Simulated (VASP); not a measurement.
# ZnCd3S4 (P-43m) in VASP: single point with r2SCAN

Aim: the single point of ZnCd3S4 with r2SCAN.

Everything below comes from runs of VASP 6.6.1. Logs are shortened: lines on timing, memory, paths and dates and some standing lists are left out, and cuts for length are marked.

### Step 1. The cell of the first run

It takes space group P-43m (No. 215, cubic). Conventional cell: a = 5.760 Å, b = 5.760 Å, c = 5.760 Å, α = 90.00°, β = 90.00°, γ = 90.00°. Within 3.1 Å of Zn (site symmetry -43m) lie 4 S at 2.36 Å. Cd (site symmetry -42m) has 4 S at 2.54 Å within 3.4 Å. Within 3.1 Å of S (site symmetry 3m) lie 1 Zn at 2.36 Å and 3 Cd at 2.54 Å.

### Step 2. Single point, r2SCAN

File POSCAR:

```
ZnCd3S4
1.0
    5.7595460000      0.0000000000      0.0000000000
    0.0000000000      5.7595460000      0.0000000000
    0.0000000000      0.0000000000      5.7595460000
Zn Cd S
1 3 4
Direct
    0.0000000000      0.0000000000      0.0000000000
    0.0000000000      0.5000000000      0.5000000000
    0.5000000000      0.5000000000      0.0000000000
    0.5000000000      0.0000000000      0.5000000000
    0.7636090000      0.7636090000      0.2363910000
    0.7636090000      0.2363910000      0.7636090000
    0.2363910000      0.7636090000      0.7636090000
    0.2363910000      0.2363910000      0.2363910000
```

File INCAR.step1:

```
PREC = Accurate
ENCUT = 550
ISMEAR = 0
SIGMA = 0.01
LREAL = False
LASPH = True
NELM = 120
NBANDS = 46
GGA = PE
ALGO = Normal
EDIFF = 1E-5
LWAVE = True
LCHARG = False
GGA_COMPAT = False
```

File INCAR.step2:

```
PREC = Accurate
ENCUT = 550
EDIFF = 1E-6
ISMEAR = 0
SIGMA = 0.01
LREAL = False
LASPH = True
NELM = 120
ALGO = Normal
ISIF = 2
LWAVE = False
LCHARG = False
METAGGA = R2SCAN
LMIXTAU = True
NBANDS = 46
ISTART = 1
GGA_COMPAT = False
```

File KPOINTS:

```
regular mesh
0
Gamma
  3 3 3
```

Potentials or basis: VASP PAW PBE potentials, release 64 (Zn, Cd, S).

On the command line:

```bash
cat potpaw_PBE.64/Zn/POTCAR potpaw_PBE.64/Cd/POTCAR potpaw_PBE.64/S/POTCAR > POTCAR
cp INCAR.step1 INCAR
mpirun -np 1 vasp_std > vasp.out
cp INCAR.step2 INCAR
mpirun -np 1 vasp_std > vasp.out
```

OUTCAR:

```text
PREC = Accurate
   ENCUT = 550
   EDIFF = 1E-6
   ISMEAR = 0
   LREAL = False
   LASPH = True
   NELM = 120
   ISIF = 2
   METAGGA = R2SCAN
   ISTART = 1

 ion  position               nearest neighbor table
   1  0.000  0.000  0.000-   5 2.36   6 2.36   7 2.36   8 2.36
   2  0.000  0.500  0.500-   5 2.54   6 2.54   7 2.54   8 2.54
   3  0.500  0.500  0.000-   5 2.54   6 2.54   7 2.54   8 2.54
   4  0.500  0.000  0.500-   5 2.54   6 2.54   7 2.54   8 2.54
   5  0.764  0.764  0.236-   1 2.36   2 2.54   3 2.54   4 2.54
   6  0.764  0.236  0.764-   1 2.36   2 2.54   3 2.54   4 2.54
   7  0.236  0.764  0.764-   1 2.36   2 2.54   3 2.54   4 2.54
   8  0.236  0.236  0.236-   1 2.36   2 2.54   3 2.54   4 2.54

  LATTYP: Found a simple cubic cell.
 ALAT       =     5.7595460000

  Lattice vectors:

 A1 = (   5.7595460000,   0.0000000000,   0.0000000000)
 A2 = (   0.0000000000,   5.7595460000,   0.0000000000)
 A3 = (   0.0000000000,   0.0000000000,   5.7595460000)

Analysis of symmetry for initial positions (statically):
=====================================================================
 Subroutine PRICEL returns:
 Original cell was already a primitive cell.

 Routine SETGRP: Setting up the symmetry group for a
 simple cubic supercell.

 Subroutine GETGRP returns: Found 24 space group operations
 (whereof 24 operations were pure point group operations)
 out of a pool of 48 trial point group operations.

The static configuration has the point symmetry T_d .

Analysis of symmetry for dynamics (positions and initial velocities):
=====================================================================
 Subroutine PRICEL returns:
 Original cell was already a primitive cell.

 Routine SETGRP: Setting up the symmetry group for a
 simple cubic supercell.

 Subroutine GETGRP returns: Found 24 space group operations
 (whereof 24 operations were pure point group operations)
 out of a pool of 48 trial point group operations.

The dynamic configuration has the point symmetry T_d .

 Subroutine INISYM returns: Found 24 space group operations
 (whereof 24 operations are pure point group operations),
 and found     1 'primitive' translations

----------------------------------------------------------------------------------------

                                     Primitive cell

  volume of cell :     191.0578

  direct lattice vectors                    reciprocal lattice vectors
     5.759546000  0.000000000  0.000000000     0.173624796  0.000000000  0.000000000
     0.000000000  5.759546000  0.000000000     0.000000000  0.173624796  0.000000000
     0.000000000  0.000000000  5.759546000     0.000000000  0.000000000  0.173624796

  length of vectors
     5.759546000  5.759546000  5.759546000     0.173624796  0.173624796  0.173624796

  position of ions in fractional coordinates (direct lattice)
     0.000000000  0.000000000  0.000000000
     0.000000000  0.500000000  0.500000000
     0.500000000  0.500000000  0.000000000
     0.500000000  0.000000000  0.500000000
     0.763609000  0.763609000  0.236391000
     0.763609000  0.236391000  0.763609000
     0.236391000  0.763609000  0.763609000
     0.236391000  0.236391000  0.236391000

  ion indices of the primitive-cell ions
   primitive index   ion index
                 1           1
                 2           2
                 3           3
                 4           4
                 5           5
                 6           6
                 7           7
                 8           8

----------------------------------------------------------------------------------------

 KPOINTS: regular mesh

Automatic generation of k-mesh.
 Grid dimensions read from file:
 generate k-points for:    3    3    3

 Generating k-lattice:

  Cartesian coordinates                     Fractional coordinates (reciprocal lattice)
     0.057874932  0.000000000  0.000000000     0.333333333  0.000000000  0.000000000
     0.000000000  0.057874932  0.000000000     0.000000000  0.333333333  0.000000000
     0.000000000  0.000000000  0.057874932     0.000000000  0.000000000  0.333333333

  Length of vectors
     0.057874932  0.057874932  0.057874932

  Shift w.r.t. Gamma in fractional coordinates (k-lattice)
     0.000000000  0.000000000  0.000000000

 Subroutine IBZKPT returns following result:
 ===========================================

 Found      4 irreducible k-points:

 Following reciprocal coordinates:
            Coordinates               Weight
  0.000000  0.000000  0.000000      1.000000
  0.333333  0.000000  0.000000      6.000000
  0.333333  0.333333  0.000000     12.000000
  0.333333  0.333333  0.333333      8.000000
   k-points           NKPTS =      4   k-points in BZ     NKDIM =      4   number of bands    NBANDS=     46
   number of dos      NEDOS =    301   number of ions     NIONS =      8
   total plane-waves  NPLWV = 110592
   dimension x,y,z NGX =    48 NGY =   48 NGZ =   48
   dimension x,y,z NGXF=    96 NGYF=   96 NGZF=   96
   ions per type =               1   3   4
   NGX,Y,Z   is equivalent  to a cutoff of  13.85, 13.85, 13.85 a.u.
   NGXF,Y,Z  is equivalent  to a cutoff of  27.71, 27.71, 27.71 a.u.
 SYSTEM =  unknown system
   PREC   = accura    normal or accurate (medium, high low for compatibility)
   ISTART =      1    job   : 0-new  1-cont  2-samecut
   ICHARG =      0    charge: 1-file 2-atom 10-const
   ISPIN  =      1    spin polarized calculation?
   LNONCOLLINEAR =      F non collinear calculations
   LSORBIT =      F    spin-orbit coupling
   LASPH  =      T    aspherical Exc in radial PAW
   ENCUT  =  550.0 eV  40.42 Ry    6.36 a.u.  11.01 11.01 11.01*2*pi/ulx,y,z
   NELM   =    120;   NELMIN=  2; NELMDL=  0     # of ELM steps
   EDIFF  = 0.1E-05   stopping-criterion for ELM
   LREAL  =      F    real-space projection
   EDIFFG = 0.1E-04   stopping-criterion for IOM
   NSW    =      0    number of steps for IOM
   IBRION =     -1    ionic relax: 0-MD 1-quasi-New 2-CG
   NFREE  =      0    steps in history (QN), initial steepest desc. (CG)
   ISIF   =      2    stress and relaxation
   ISYM   =      2    0-nonsym 1-usesym 2-fastsym
   POTIM  = 0.5000    time-step for ionic-motion
   TEBEG  =    0.0;   TEEND  =   0.0 temperature during run
   PSTRESS=    0.0 pullay stress
   NELECT =      72.0000    total number of electrons
   NUPDOWN=      -1.0000    fix difference up-down
   EMIN   =  10.00;   EMAX   =-10.00  energy-range for DOS
   EFERMI =   0.00;   METHOD = LEGACY
   ISMEAR =     0;   SIGMA  =   0.01  broadening in eV -4-tet -1-fermi 0-gaus
   EFERMI_NEDOS =   21; number of points for ismear=-14 and -15
   IALGO  =     38    algorithm
   IMIX   =      4    mixing-type and parameters
     AMIX     =   0.40;   BMIX     =  1.00
     AMIX_MAG =   1.60;   BMIX_MAG =  1.00
  volume/ion in A,a.u.               =      23.88       161.17
  Fermi-wavevector in a.u.,A,eV,Ry     =   1.182490  2.234582 19.024784  1.398282
  Thomas-Fermi vector in A             =   2.318743
   LORBIT       =      0    0 simple, 1 ext, 2 COOP (PROOUT), +10 PAW based schemes
   METAGGA = R2SCAN    functional components
   LHFCALC =     F    Hartree Fock is set to
   AEXX    =    0.0000 exact exchange contribution
   IVDW    =     0    specifies the selected vdW correction
   LEPSILON=     F    determine dielectric tensor
   LRPA    =     F    only Hartree local field effects (RPA)
 non-spin polarized calculation
 Gauss-broadening in eV      SIGMA  =   0.01
  energy-cutoff  :      550.00
  volume of cell :      191.06
 maximum number of plane-waves:      5632
 NGX is ok and might be reduce to    48
   NGX = 23   NGY = 23   NGZ = 23

 number of electron      71.9999975 magnetization

 Free energy of the ion-electron system (eV)
  ---------------------------------------------------
  ext. energy  EPLUGINS =         0.00000000
  ---------------------------------------------------
  free energy    TOTEN  =      -107.82344888 eV

  energy without entropy =     -107.82344888  energy(sigma->0) =     -107.82344888

 E-fermi :   1.1808     XC(G=0):  -9.7837

 val. band max:        1.0749624322   @ k =   0.0000   0.0000   0.0000
 cond. band min:       2.8037580832   @ k =   0.0000   0.0000   0.0000
 fundamental gap:      1.7287956510
 Fermi energy:         1.1807507866

 k-point     1 :       0.0000    0.0000    0.0000
  band No.  band energies     occupation
      1     -11.8686      2.00000
      2     -11.1470      2.00000
      3     -11.1470      2.00000
      4     -11.1470      2.00000
      5      -6.7615      2.00000
      6      -6.7615      2.00000
[... 38 lines left out ...]
     45       8.1664      0.00000
     46       8.1664      0.00000

 k-point     2 :       0.3333    0.0000    0.0000
  band No.  band energies     occupation
      1     -11.7082      2.00000
      2     -11.3147      2.00000
      3     -11.1482      2.00000
      4     -11.1482      2.00000
      5      -6.7510      2.00000
      6      -6.7168      2.00000
[... 38 lines left out ...]
     45       9.0062      0.00000
     46       9.0062      0.00000

 k-point     3 :       0.3333    0.3333    0.0000
  band No.  band energies     occupation
      1     -11.5856      2.00000
      2     -11.2883      2.00000
      3     -11.2570      2.00000
      4     -11.1852      2.00000
      5      -6.7148      2.00000
      6      -6.7088      2.00000
[... 38 lines left out ...]
     45       8.2593      0.00000
     46       8.4215      0.00000

 k-point     4 :       0.3333    0.3333    0.3333
  band No.  band energies     occupation
      1     -11.5057      2.00000
      2     -11.2946      2.00000
      3     -11.2514      2.00000
      4     -11.2514      2.00000
      5      -6.7127      2.00000
      6      -6.7127      2.00000
[... 38 lines left out ...]
     45       8.6045      0.00000
     46       8.6045      0.00000

------------------------ aborting loop because EDIFF is reached ----------------------------------------

  FORCE on cell =-STRESS in cart. coord.  units (eV):
  Direction    XX          YY          ZZ          XY          YZ          ZX
  --------------------------------------------------------------------------------------
  -------------------------------------------------------------------------------------
  Total        0.0191726      0.0191726      0.0191726      0.0000000      0.0000000     -0.0000000
  in kB        0.1607783      0.1607783      0.1607783      0.0000000      0.0000000     -0.0000000
  external PRESSURE =       0.1607783 kB  Pullay stress =       0.0000000 kB

 VOLUME and BASIS-vectors are now :
 -----------------------------------------------------------------------------
  energy-cutoff  :      550.00
  volume of cell :      191.06
      direct lattice vectors                 reciprocal lattice vectors
     5.759546000  0.000000000  0.000000000     0.173624796  0.000000000  0.000000000
     0.000000000  5.759546000  0.000000000     0.000000000  0.173624796  0.000000000
     0.000000000  0.000000000  5.759546000     0.000000000  0.000000000  0.173624796

 POSITION                                       TOTAL-FORCE (eV/Angst)
 -----------------------------------------------------------------------------------
      0.00000      0.00000      0.00000         0.000000     -0.000000     -0.000000
      0.00000      2.87977      2.87977         0.000000     -0.000000     -0.000000
      2.87977      2.87977      0.00000         0.000000     -0.000000     -0.000000
      2.87977      0.00000      2.87977         0.000000     -0.000000     -0.000000
      4.39804      4.39804      1.36150         0.009427      0.009427     -0.009427
      4.39804      1.36150      4.39804         0.009427     -0.009427      0.009427
      1.36150      4.39804      4.39804        -0.009427      0.009427      0.009427
      1.36150      1.36150      1.36150        -0.009427     -0.009427     -0.009427
 -----------------------------------------------------------------------------------
    total drift:                               -0.000000     -0.000000      0.000000

  FREE ENERGIE OF THE ION-ELECTRON SYSTEM (eV)
  ---------------------------------------------------
  free  energy   TOTEN  =      -107.8234488845 eV

  energy  without entropy=     -107.8234488845  energy(sigma->0) =     -107.82344888
```

Wall time 2.4 min (1 thread of Intel Xeon (Emerald Rapids), shared host); peak memory 0.38 GiB.

What came out:

```
Free energy            : -107.8234 eV
Pressure               : 0.0 GPa
Largest force          : 0.016 eV/Å
Band gap on the k mesh : 1.73 eV
```

Forces in eV/Å, atoms in the order of the input:
```
Zn   0.000  0.000  0.000
Cd   0.000  0.000  0.000
Cd   0.000  0.000  0.000
Cd   0.000  0.000  0.000
S    0.009  0.009 -0.009
S    0.009 -0.009  0.009
S   -0.009  0.009  0.009
S   -0.009 -0.009 -0.009
```

Levels at points of the mesh, in eV from the valence-band top:
| k point | band 33 | band 34 | band 35 | band 36 | band 37 | band 38 | band 39 | band 40 |
| --- | --- | --- | --- | --- | --- | --- | --- | --- |
| (0.00, 0.00, 0.00) | -1.84 | 0.00 | 0.00 | 0.00 | 1.73 | 3.89 | 3.89 | 3.89 |

Caveat: the PAW data sets were made with another functional, which shifts forces and pressure a little.
